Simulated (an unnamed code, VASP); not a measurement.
# Cross-check of SrGeO3 between VASP and the unnamed code

One calculation is typed for both programs; each brings its own data sets and cutoff. How far apart do they land? The cell is taken from a series of VASP runs on this material, whose earlier steps may have relaxed, scaled or displaced it; both programs get it as it stands.

Calculated with the unnamed code; plane waves, with VASP 6.6.1 beside it; relaxation of cell and atoms at LDA.

## (1) The structure

Symmetry: Pm-3m, No. 221, cubic system. The conventional cell has a = 3.773 Å, b = 3.773 Å, c = 3.773 Å, α = 90.00°, β = 90.00°, γ = 90.00°. Sr has 12 O at 2.67 Å nearest. Ge has 6 O at 1.89 Å nearest. O has 2 Ge at 1.89 Å and 4 Sr at 2.67 Å nearest. Farther neighbours and most contacts between anions are not listed.

## (2) VASP: relaxation of cell and atoms, LDA

The relaxed volume is the usual yardstick between codes: its relative difference is about their pressure difference at one cell divided by the bulk modulus.

Lines of VASP's logs that name or quote its potential files are left out.

Contents of INCAR:

```
SYSTEM = SrGeO3
PREC = Accurate
ENCUT = 520
EDIFF = 1E-06
NELM = 100
ISMEAR = 0
SIGMA = 0.03
LREAL = .FALSE.
ALGO = Normal
GGA = CA
NBANDS = 27
LORBIT = 11
LWAVE = .FALSE.
LCHARG = .FALSE.
KPAR = 4
IBRION = 2
NSW = 50
ISIF = 3
EDIFFG = -0.004
```

Contents of POSCAR:

```
SrGeO3
1.0
    3.7730901413      0.0000000000      0.0000000000
    0.0000000000      3.7730901413      0.0000000000
    0.0000000000      0.0000000000      3.7730901413
Sr Ge O
1 1 3
Direct
    0.0000000000      0.0000000000      0.0000000000
    0.5000000000      0.5000000000      0.5000000000
    0.0000000000      0.5000000000      0.5000000000
    0.5000000000      0.0000000000      0.5000000000
    0.5000000000      0.5000000000      0.0000000000
```

Contents of KPOINTS:

```
Automatic mesh
0
Gamma
6 6 6
0 0 0
```

Potentials, in the order of the species: Sr_sv, Ge_d and O (LDA family, release 64).

Launch:

```
$ mpirun -np 4 vasp_std
```

Numbers of over 12 decimals in the logs are rounded to 6 here.

What it wrote:

```text
[banner, memory and clock lines left out]
running    4 mpi-ranks, on    1 nodes
 distrk:  each k-point on    1 cores,    4 groups
 distr:  one band on    1 cores,    1 groups

 POSCAR found type information on POSCAR SrGeO
 POSCAR found :  3 types and       5 ions
 LDA part: xc-table for (Slater(with rela. corr.)+CA(PZ))
 , standard interpolation
 POSCAR, INCAR and KPOINTS ok, starting setup
 FFT: planning ... GRIDC
 FFT: planning ... GRID_SOFT
 FFT: planning ... GRID
 WAVECAR not read
 entering main loop
       N       E                     dE             d eps       ncg     rms          rms(c)
DAV:   1     0.399344704417E+03    0.39934E+03   -0.22758E+04  1399   0.330E+03
DAV:   2     0.961315979718E+01   -0.38973E+03   -0.37359E+03  1255   0.800E+02
DAV:   3    -0.383808479336E+02   -0.47994E+02   -0.47573E+02  1239   0.164E+02
DAV:   4    -0.404193296222E+02   -0.20385E+01   -0.20333E+01  1455   0.349E+01
DAV:   5    -0.405048962944E+02   -0.85567E-01   -0.85501E-01  1608   0.645E+00    0.213E+01
DAV:   6    -0.362786599206E+02    0.42262E+01   -0.18364E+01  1467   0.654E+01    0.177E+01
DAV:   7    -0.362084253674E+02    0.70235E-01   -0.10845E+00  1362   0.641E+00    0.945E+00
DAV:   8    -0.361395648649E+02    0.68861E-01   -0.19754E-01  1423   0.377E+00    0.907E-01
DAV:   9    -0.361330843080E+02    0.64806E-02   -0.33988E-02  1725   0.189E+00    0.254E-01
DAV:  10    -0.361331490421E+02   -0.64734E-04   -0.18901E-03  1473   0.324E-01    0.102E-01
DAV:  11    -0.361331667257E+02   -0.17684E-04   -0.28580E-04  1695   0.153E-01    0.409E-02
DAV:  12    -0.361331480994E+02    0.18626E-04   -0.11859E-04  1636   0.100E-01    0.724E-03
DAV:  13    -0.361331483552E+02   -0.25574E-06   -0.38042E-06  1311   0.127E-02
   1 F= -.36133148E+02 E0= -.36133148E+02  d E =-.361331E+02
 curvature:   0.00 expect dE= 0.000E+00 dE for cont linesearch  0.000E+00
 trial: gam= 0.00000 g(F)=  0.000E+00 g(S)=  0.163E-04 ort = 0.000E+00 (trialstep = 0.100E+01)
 search vector abs. value=  0.163E-04
 bond charge predicted
       N       E                     dE             d eps       ncg     rms          rms(c)
DAV:   1    -0.361332920419E+02   -0.14394E-03   -0.29215E-03  1561   0.771E-01    0.990E-02
DAV:   2    -0.361331796339E+02    0.11241E-03   -0.34094E-04  1508   0.188E-01    0.318E-02
DAV:   3    -0.361331558663E+02    0.23768E-04   -0.31953E-05  1554   0.115E-01    0.179E-02
DAV:   4    -0.361331519453E+02    0.39210E-05   -0.10098E-05  1815   0.383E-02    0.128E-02
DAV:   5    -0.361331517100E+02    0.23530E-06   -0.66549E-07   832   0.106E-02
   2 F= -.36133152E+02 E0= -.36133152E+02  d E =-.335482E-05
 trial-energy change:   -0.000003  1 .order   -0.000004   -0.000016    0.000008
 step:   0.6759(harm=  0.6759)  dis= 0.00000  next Energy=   -36.133154 (dE=-0.551E-05)
 reached required accuracy - stopping structural energy minimisation
```

Parts of OUTCAR (step 2):

```text
ion  position               nearest neighbor table
   1  0.000  0.000  0.000-   3 2.67   4 2.67   5 2.67   3 2.67   4 2.67   3 2.67   5 2.67   3 2.67
                             4 2.67   5 2.67   4 2.67   5 2.67   2 3.27   2 3.27   2 3.27   2 3.27
   2  0.500  0.500  0.500-   3 1.89   4 1.89   5 1.89   5 1.89   4 1.89   3 1.89   1 3.27   1 3.27
                             1 3.27   1 3.27   1 3.27   1 3.27   1 3.27   1 3.27
   3  0.000  0.500  0.500-   2 1.89   2 1.89   1 2.67   1 2.67   1 2.67   1 2.67
   4  0.500  0.000  0.500-   2 1.89   2 1.89   1 2.67   1 2.67   1 2.67   1 2.67
   5  0.500  0.500  0.000-   2 1.89   2 1.89   1 2.67   1 2.67   1 2.67   1 2.67

  LATTYP: Found a simple cubic cell.
 ALAT       =     3.7730901413

 Subroutine GETGRP returns: Found 48 space group operations
 (whereof 48 operations were pure point group operations)

The static configuration has the point symmetry O_h .

 Found     20 irreducible k-points:

   k-points           NKPTS =     20   k-points in BZ     NKDIM =     20   number of bands    NBANDS=     27

   dimension x,y,z NGX =    28 NGY =   28 NGZ =   28
   dimension x,y,z NGXF=    56 NGYF=   56 NGZF=   56

   ENCUT  =  520.0 eV  38.22 Ry    6.18 a.u.   7.02  7.02  7.02*2*pi/ulx,y,z

   NELECT =      42.0000    total number of electrons

 k-points in reciprocal lattice and weights: Automatic mesh
   0.00000000  0.00000000  0.00000000       0.005
   0.16666667  0.00000000  0.00000000       0.028
   0.33333333  0.00000000  0.00000000       0.028
   0.50000000  0.00000000  0.00000000       0.014
   0.16666667  0.16666667  0.00000000       0.056
   0.33333333  0.16666667  0.00000000       0.111
   0.50000000  0.16666667  0.00000000       0.056
   0.33333333  0.33333333  0.00000000       0.056
   0.50000000  0.33333333  0.00000000       0.056
[...]
0.50000000  0.50000000  0.33333333       0.028
   0.50000000  0.50000000  0.50000000       0.005

 average (electrostatic) potential at core
       1 -33.1133       2 -74.9960       3 -70.1572       4 -70.1572       5 -70.1572

 E-fermi :   4.8134

 k-point     1 :       0.0000    0.0000    0.0000
  band No.  band energies     occupation
    ...
     17       3.2459      2.00000
     18       3.2459      2.00000
     19       3.8217      2.00000
     20       3.8217      2.00000
     21       3.8217      2.00000
     22       5.0856      0.00000
     23      10.0318      0.00000
     24      10.0318      0.00000
     25      11.8896      0.00000
     26      12.2416      0.00000
    ...

 k-point     2 :       0.1667    0.0000    0.0000
  band No.  band energies     occupation
    ...
     17       3.0422      2.00000
     18       3.0891      2.00000
     19       3.0891      2.00000
     20       3.6832      2.00000
     21       3.6832      2.00000
     22       6.2464      0.00000
     23      10.5438      0.00000
     24      10.5925      0.00000
     25      12.3990      0.00000
     26      12.5404      0.00000
    ...

 k-point     3 :       0.3333    0.0000    0.0000
  band No.  band energies     occupation
    ...
     17       2.4667      2.00000
     18       2.8750      2.00000
     19       2.8750      2.00000
     20       3.3612      2.00000
     21       3.3612      2.00000
     22       8.2970      0.00000
     23      11.7020      0.00000
     24      11.7640      0.00000
     25      12.7712      0.00000
     26      13.9866      0.00000
    ...

  Total        0.0113796      0.0113796      0.0113796      0.0000000     -0.0000000      0.0000000
  in kB        0.3396614      0.3396614      0.3396614      0.0000000     -0.0000000      0.0000000
  external PRESSURE =       0.3396614 kB  Pullay stress =       0.0000000 kB

  energy-cutoff  :      520.00
  volume of cell :       53.68
      direct lattice vectors                 reciprocal lattice vectors
     3.772226170 -0.000000000 -0.000000000     0.265095452  0.000000000 -0.000000000
    -0.000000000  3.772226170 -0.000000000     0.000000000  0.265095452 -0.000000000
     0.000000000  0.000000000  3.772226170     0.000000000  0.000000000  0.265095452

 POSITION                                       TOTAL-FORCE (eV/Angst)
 -----------------------------------------------------------------------------------
      0.00000      0.00000      0.00000         0.000000     -0.000000     -0.000000
      1.88611      1.88611      1.88611        -0.000000     -0.000000      0.000000
      0.00000      1.88611      1.88611        -0.000000     -0.000000      0.000000
      1.88611      0.00000      1.88611         0.000000      0.000000     -0.000000
      1.88611      1.88611     -0.00000        -0.000000     -0.000000     -0.000000
 -----------------------------------------------------------------------------------
    total drift:                                0.000000      0.000000      0.000000

  FREE ENERGIE OF THE ION-ELECTRON SYSTEM (eV)
  ---------------------------------------------------
  free  energy   TOTEN  =       -36.1331517100 eV

  energy  without entropy=      -36.1331517100  energy(sigma->0) =      -36.13315171

 reached required accuracy - stopping structural energy minimisation

 total charge
# of ion       s       p       d       tot
------------------------------------------
    1        2.003   5.809   0.258   8.070
    2        0.900   1.155  10.478  12.533
    3        1.542   3.532   0.000   5.074
    4        1.542   3.532   0.000   5.074
    5        1.542   3.532   0.000   5.074
--------------------------------------------------
tot          7.529  17.560  10.735  35.824

[... 3 further parts left out ...]
```

CONTCAR:

```
SrGeO3
   1.00000000000000
     3.7722261701102906   -0.0000000000000000   -0.0000000000000000
    -0.0000000000000000    3.7722261701102906   -0.0000000000000000
     0.0000000000000000    0.0000000000000000    3.7722261701102906
  Sr              Ge              O
     1     1     3
Direct
     0.0000000000000000    0.0000000000000000    0.0000000000000000
     0.5000000000000000    0.5000000000000000    0.5000000000000000
     0.0000000000000000    0.5000000000000000    0.5000000000000000
     0.5000000000000000    0.0000000000000000    0.5000000000000000
     0.5000000000000000    0.5000000000000000    0.0000000000000000
```

## (3) the unnamed code: relaxation of cell and atoms, LDA

The unnamed code runs on its default PAW (the set named soft_2) files.

The same cell, functional (in two slightly different forms), mesh and smearing now go to the unnamed code, which takes its cutoff from its data sets.

Contents of input.yaml:

```yaml
crystal:
  lattice:
    - [3.7730901413, 0.0, 0.0]
    - [0.0, 3.7730901413, 0.0]
    - [0.0, 0.0, 3.7730901413]
  atoms:
    - { symbol: Sr, position: [0.0, 0.0, 0.0] }
    - { symbol: Ge, position: [0.5, 0.5, 0.5] }
    - { symbol: O, position: [0.0, 0.5, 0.5] }
    - { symbol: O, position: [0.5, 0.0, 0.5] }
    - { symbol: O, position: [0.5, 0.5, 0.0] }
hamiltonian:
  xc: lda
  pseudopotentials: { kind: paw }
kpoints:
  mp_grid: { grid: [6, 6, 6] }
scf:
  occupations: { method: gaussian, width: 0.03 }
relax:
  f_tol: 0.01
  max_steps: 60
  cell: { stress_tol: 0.05 }
output:
  forces: true
  stress: true
```

Launch:

```
$ dft run input.yaml --threads 4 --pin off --max-ram 9216MiB --backend cpu --events-out ev --progress --plain --runs-dir out
```

What it wrote:

```text
Engine: dft, x86_64-unknown-linux-gnu
Pseudopotentials: kind: paw
Pseudopotential: Sr, paw, valence charge 10, recommended cutoff 420 eV (normal), Sr.paw
Pseudopotential: Ge, paw, valence charge 14, recommended cutoff 420 eV (normal), Ge.paw
Pseudopotential: O, paw, valence charge 6, recommended cutoff 420 eV (normal), O.paw
Functional definition: SPW92
  exchange = slater_x
  correlation = pw_c
Crystal: 5 atoms, lattice volume = 53.715 Å³
Basis set: ecut = 420 eV, 1021 PW (Γ)
Bands: 26, of which v1, the nominal top of the filled ones, is band 21 counted from 1 (20 counted from 0)
Symmetry: 48 space group operations
Space group: Pm-3m (ITA 221), of the structure as read, at distance tolerance 3.8e-5 Å
k-points: 20 of 216
Non-local potential: Sr, projectors of the file, l = 0: 3, l = 1: 2, l = 2: 2
Non-local potential: Ge, projectors of the file, l = 0: 2, l = 1: 2, l = 2: 3, l = 3: 1
Non-local potential: O, projectors of the file, l = 0: 2, l = 1: 2, l = 2: 1
PAW form: soft (Blöchl's): semilocal exchange-correlation on the pseudo side does not see the compensation charge
PAW frozen core: Sr, regenerated for the run's functional, and the local potential with it (the file was generated under x = pbe(κ = 0.804, μ = 0.219515), c = pbe(β = 0.066725))
PAW frozen core: Ge, regenerated for the run's functional, and the local potential with it (the file was generated under x = pbe(κ = 0.804, μ = 0.219515), c = pbe(β = 0.066725))
PAW frozen core: O, regenerated for the run's functional, and the local potential with it (the file was generated under x = pbe(κ = 0.804, μ = 0.219515), c = pbe(β = 0.066725))
PAW one-centre angular grid: Sr, 110 points (default); XC on 64 Gauss nodes
PAW one-centre angular grid: Ge, 590 points (default); XC on 64 Gauss nodes
PAW one-centre angular grid: O, 110 points (default); XC on 64 Gauss nodes
Initial density: superposition of atomic densities (neutral atoms: chi_scale 0, normalization atom), corrected by the library's trained network
Initial wavefunctions: pseudopotential atomic-orbital guess
Functional: x = slater, c = lda
SCF iter   1: F=—  HF=-9330.181226 eV  |F-HF|=—  |Δ(HF+E_count)|=         —  Δρ=1.57e-2  dr2=1.09e-1  ethr=1.77e-3  ⟨swp⟩=6.9  Hψ=2759  notcnv=0
preconditioner: auto → Resta (q_TF=auto, 2.619 Å⁻¹)  ε∞=3.5  [insulator: Δε(μ)=0.253 eV  Ē_g=20.743 eV  σ=0.030 eV  W_gap=1.00  n_scr=18 (ndim 8)  ℏωp=32.8 eV  f_vac=0.000  D(μ)=0.00/eV (n_scr^D=0)  ε∞_Penn≈3.5]
SCF iter   2: F=—  HF=-9330.147736 eV  |F-HF|=—  |Δ(HF+E_count)|=   3.35e-2  Δρ=3.74e-3  dr2=3.14e-3  ethr=2.59e-4  ⟨swp⟩=2.0  Hψ=931  notcnv=0  defer=18
SCF iter   3: F=—  HF=-9330.146831 eV  |F-HF|=—  |Δ(HF+E_count)|=   9.05e-4  Δρ=1.80e-3  dr2=8.68e-4  ethr=7.47e-6  ⟨swp⟩=1.9  Hψ=734  notcnv=0  defer=19
SCF iter   4: F=—  HF=-9330.146596 eV  |F-HF|=—  |Δ(HF+E_count)|=   2.35e-4  Δρ=2.92e-4  dr2=2.60e-5  ethr=2.07e-6  ⟨swp⟩=2.8  Hψ=904  notcnv=0  defer=19
SCF iter   5: F=—  HF=-9330.146576 eV  |F-HF|=—  |Δ(HF+E_count)|=   1.99e-5  Δρ=8.49e-5  dr2=3.01e-6  ethr=6.19e-8  ⟨swp⟩=2.0  Hψ=840  notcnv=0  defer=19
SCF iter   6: F=—  HF=-9330.146576 eV  |F-HF|=—  |Δ(HF+E_count)|=   2.03e-7  Δρ=2.13e-5  dr2=1.60e-7  ethr=7.16e-9  ⟨swp⟩=2.6  Hψ=923  notcnv=0  defer=19
SCF iter   7: F=-9330.146576 eV  HF=-9330.146576 eV  |F-HF|=3.97e-9  |Δ(HF+E_count)|=   3.76e-8  Δρ=3.77e-6  dr2=5.41e-9  ethr=2.38e-10  ⟨swp⟩=5.0  Hψ=1871  notcnv=0
SCF 1 converged in 7 iterations: F = -9330.146576 eV  dr2 = 5.41e-9
  greatest PAW one-centre occupation: 0.999 electrons in one spin orbital (limit 2), on the Ge atom at site 1 (counted from 0), in its partial waves of l = 2
relax step   1: F+E_penalty+E_count = -9330.14657613 eV  Δ(F+E_penalty+E_count) = +0.000e0 eV  max|allowed force component| = 2.026e-28 eV/Å  Δτ_max = 0.0000 Å  P = -1.522 GPa  Ω = 53.715 Å³  (7 SCF iters, dr2 threshold 1.00e-7 eV, accepted)
[...]
relax step   2: F+E_penalty+E_count = -9330.15006612 eV  Δ(F+E_penalty+E_count) = -3.490e-3 eV  max|allowed force component| = 3.298e-30 eV/Å  Δτ_max = 0.0000 Å  P = -0.395 GPa  Ω = 53.418 Å³  energy of the carried Pulay correction = +1.709e-3 eV  (4 SCF iters, dr2 threshold 5.00e-7 eV, accepted)
[...]
relax step   3: F+E_penalty+E_count = -9330.15079033 eV  Δ(F+E_penalty+E_count) = -7.242e-4 eV  max|allowed force component| = 6.732e-29 eV/Å  Δτ_max = 0.0000 Å  P = +0.005 GPa  Ω = 53.314 Å³  energy of the carried Pulay correction = +2.307e-3 eV  (4 SCF iters, dr2 threshold 3.91e-7 eV, accepted)
[...]
relax step   4: F+E_penalty+E_count = -9330.14818779 eV  Δ(F+E_penalty+E_count) = +2.603e-3 eV  max|allowed force component| = 6.185e-29 eV/Å  Δτ_max = 0.0000 Å  P = -0.060 GPa  Ω = 53.314 Å³  stress off target by 6.00e-2 GPa  SCF on the basis re-selected at this cell (its energy is not comparable with the rows above)  (5 SCF iters)
[...]
relax step   5: F+E_penalty+E_count = -9330.14828120 eV  Δ(F+E_penalty+E_count) = -9.340e-5 eV  max|allowed force component| = 3.514e-30 eV/Å  Δτ_max = 0.0000 Å  P = -0.001 GPa  Ω = 53.299 Å³  energy of the carried Pulay correction = +9.046e-5 eV  (4 SCF iters, dr2 threshold 9.00e-9 eV, accepted)
[...]
relax step   6: F+E_penalty+E_count = -9330.14828120 eV  Δ(F+E_penalty+E_count) = -6.476e-10 eV  max|allowed force component| = 1.173e-29 eV/Å  Δτ_max = 0.0000 Å  P = -0.002 GPa  Ω = 53.299 Å³  stress off target by 2.15e-3 GPa  SCF on the basis re-selected at this cell (its energy is not comparable with the rows above)  (5 SCF iters)
basis re-selected at this cell: Δ(F+E_penalty+E_count) = -6.476e-10 eV, ΔP = -0.001 GPa vs the last step (what re-selecting the basis moved, of the pressure what is left beyond the Pulay correction that the steps carried, after the strain that the cell walked since its last selection, with what the two solves' SCF thresholds leave and, on support functions, any second-order correction that the steps lacked; it is no  [...]
SCF converged after 5 iterations
Free energy (F): -9330.148281 eV
Harris-Foulkes:  -9330.148281 eV  (|F-HF|=1.82e-11)
Internal energy: -9330.148281 eV  (E = F + TS)
E sigma→0 (E₀):  -9330.148281 eV
Fermi energy:    11.232785 eV
--- Per-component energies (eV) ---
  E_band       = -91.864965
  E_kinetic    = 891.601423
  E_local      = -3620.688698  (includes V_loc(G=0)·N_el)
  E_nonlocal   = 785.978218
  E_hartree    = 1424.238637
  E_xc         = -467.689609
  E_vxc        = -511.595126  (∫ρ·V_xc dr)
  E_paw        = -4989.096951  (= ΣΔE_a)
  E_vpaw       = -485.645469  (= ΣTr[D̂ρ^β])
  E_aug_tail   = 0.007567  (compensation charges beyond the density's cutoff)
  E_ewald      = -3356.992095
  E_core_change = 2.493226  (= ΣΔE_core)
  E_smearing   = -0.000000  (= −TS)
  E_closure    = -0.000000  (closes the sum)
  Σ components = -9330.148281   (vs F -9330.148281, Δ=0.00e0)
--- Forces (eV/Å), atoms counted from 1 ---
  atom   1  Sr    -0.00000000     0.00000000    -0.00000000
  atom   2  Ge    -0.00000000     0.00000000     0.00000000
  atom   3  O     -0.00000000    -0.00000000    -0.00000000
  atom   4  O     -0.00000000     0.00000000     0.00000000
  atom   5  O      0.00000000     0.00000000     0.00000000
  max |Σ_I F_I| component: 2.02e-29 eV/Å
--- Stress (GPa, compression-positive) ---
       -0.002150      -0.000000       0.000000
       -0.000000      -0.002150       0.000000
        0.000000       0.000000      -0.002150
  P = ⅓ Tr σ = -0.0021 GPa (-0.021 kbar)
--- Relaxed structure (4 steps of the walk, 4 accepted, 2 SCFs on fresh bases) ---
  F+E_penalty+E_count = -9330.14828120 eV   max|allowed force component| = 1.173e-29 eV/Å   (the final SCF, on the basis selected at the relaxed cell)
  cell:  # Å, volume = 53.2988 Å³
    - [3.763332, 0, 0]
    - [0, 3.763332, 0]
    - [0, 0, 3.763332]
  atoms:
    - { symbol: Sr, position: [0, 0, 0] }
    - { symbol: Ge, position: [0.5, 0.5, 0.5] }
    - { symbol: O, position: [0, 0.5, 0.5] }
    - { symbol: O, position: [0.5, 0, 0.5] }
    - { symbol: O, position: [0.5, 0.5, 0] }
```

The job ended after 1.8 s (4 threads of AMD EPYC 9R14 (Zen 4), shared host; peak memory 0.42 GiB).

## (4) Differences

Known differences besides the potentials themselves: the two LDA forms differ slightly; both relaxations stop at a tolerance, which leaves soft axes loose, and VASP keeps its plane-wave basis; the cutoff is 420 eV in the unnamed code and 520 eV in VASP; VASP's log shows a relativistic correction to its local exchange, the unnamed code's none; the unnamed code adds a Pulay correction to the stress that steers its cell, VASP none. Total energies have different zeros and are not compared.

Both answers:

| quantity | unnamed code | VASP | difference |
| --- | --- | --- | --- |
| volume (Å³) | 53.30 | 53.68 | -0.71 % |
| edge a after relaxation, in the typed setting (Å) | 3.763 | 3.772 | -0.24 % |

The walks stopped with 0.00 GPa left in the unnamed code and 0.03 GPa in VASP; each walk ends within a tolerance, so the volume difference is uncertain by about these residues over the bulk modulus, most in soft cells.

## (5) What came out

- difference in volume (relaxation of cell and atoms, LDA): -0.71 %

The difference in volume is -0.71 % (relaxation of cell and atoms, LDA), within the 1.2 % picked in this series as the mark of a large difference, as far as the stopping tolerances let one tell. How closely two codes agree says nothing of how well the functional describes the real material.

[Lines on the potential files, build, host, timing and source positions are cut from VASP's logs without a mark.]

[Logs are printed without paths, hosts, clocks, repeated set-up lines and the standing remarks that a program may print on its own settings, such as how far it seeks lower states.]

[Hosts, paths, dates, database ids (printed as entryN), source tags and the programs' standing remarks are cut or masked in the printed files.]
